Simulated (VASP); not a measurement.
# GeRh: energy above the fitted minimum against volume, fitted and tested on a withheld row

System: GeRh, 4 Ge and 4 Rh in the cell, space group P2_13. From the study “A VASP study of GeRh (r2SCAN + rVV10): structure first, properties next”.

Method: Birch-Murnaghan fit, r2SCAN with rVV10; plane waves and PAW (VASP 6.6.1). Spin-orbit coupling is left out; it would split some degenerate bands. The k-sampling is coarse for a metal, so the Fermi level, pressures and the shape of the cell carry errors. Modes at Γ alone can't show that the crystal is stable at other wave vectors. No search among competing phases was made, and a listed structure need not be the one stable at ambient conditions. All values are for a static lattice at zero temperature.

Results; the value marked ? is withheld:

| volume (Å³/atom) | energy above the fitted minimum (eV/atom) |
| --- | --- |
| 13.524 | 0.04220 |
| 13.812 | 0.01896 |
| 14.1 | 0.00521 |
| 14.388 | ? |
| 14.675 | 0.00253 |
| 14.963 | 0.01145 |
| 15.251 | 0.02632 |

Fit the rows given and predict the energy above the fitted minimum at volume = 14.388 Å³/atom.

**Law.** Energy against volume follows the Birch–Murnaghan form, which is a polynomial in the Eulerian strain: third order, a cubic in t = (V/14.388)^(−2/3) − 1. In symbols, E = c0 + c1 t + c2 t² + c3 t³, with energy above the fitted minimum in eV/atom.

**Fit.** Least squares on 6 rows gives c0 = 1.2920e-4, c1 = 0.091475, c2 = 20.957 and c3 = 13.2906.

| volume (Å³/atom) | t | computed | fit | computed − fit |
| --- | --- | --- | --- | --- |
| 13.524 | 0.04215 | 0.04220 | 0.042213 | -0.000013 |
| 13.812 | 0.027612 | 0.01896 | 0.018913 | 0.000047 |
| 14.1 | 0.013571 | 0.00521 | 0.005264 | -0.000054 |
| 14.675 | -0.013081 | 0.00253 | 0.002489 | 0.000041 |
| 14.963 | -0.025786 | 0.01145 | 0.011477 | -0.000027 |
| 15.251 | -0.038089 | 0.02632 | 0.026315 | 0.000005 |

The slope vanishes at t = -0.002187, so the minimum lies at V = 14.388 × (1 + t)^(−3/2) = 14.44 Å³/atom. There B = V d²E/dV² = (4/9)(1 + t)² (d²E/dt²) / V = 205 GPa.

**Prediction.** At volume = 14.388 Å³/atom, t = 0, so the law predicts 0.000129 eV/atom. The computed value is 0.00007 eV/atom, 0.000059 below the prediction. The row lies between fitted rows, so this is an interpolation. The miss is 1.7 times the rms residual of the fit, 0.000036.

Wall times in the study that this comes from, which may hold more runs than are used here (VASP, r2SCAN+rVV10, GeRh, 8 atoms, cutoff 410 eV), all on 4 MPI ranks of Intel Xeon Platinum 8488C (Sapphire Rapids), shared host:

| run | k-mesh | runs | wall time |
| --- | --- | --- | --- |
| cell relaxation | 5×5×5 | 2 | 1.8 to 17 min each |
| SCF | 5×5×5 | 8 | 81 s to 2.5 min each |
| SCF and bands | 5×5×5 | 1 | 4 min |
| SCF and DOS | 7×7×7 | 1 | 2.4 min |

[Hosts, paths, dates, database ids (printed as entryN), source tags and the programs' standing remarks are cut or masked in the printed files.]

[A measured line is paired with the nearest computed mode of its activity, which favours agreement.]

[In band tables of VASP the shares of atoms and orbitals are scaled to a sum of 1 inside the atoms' spheres.]
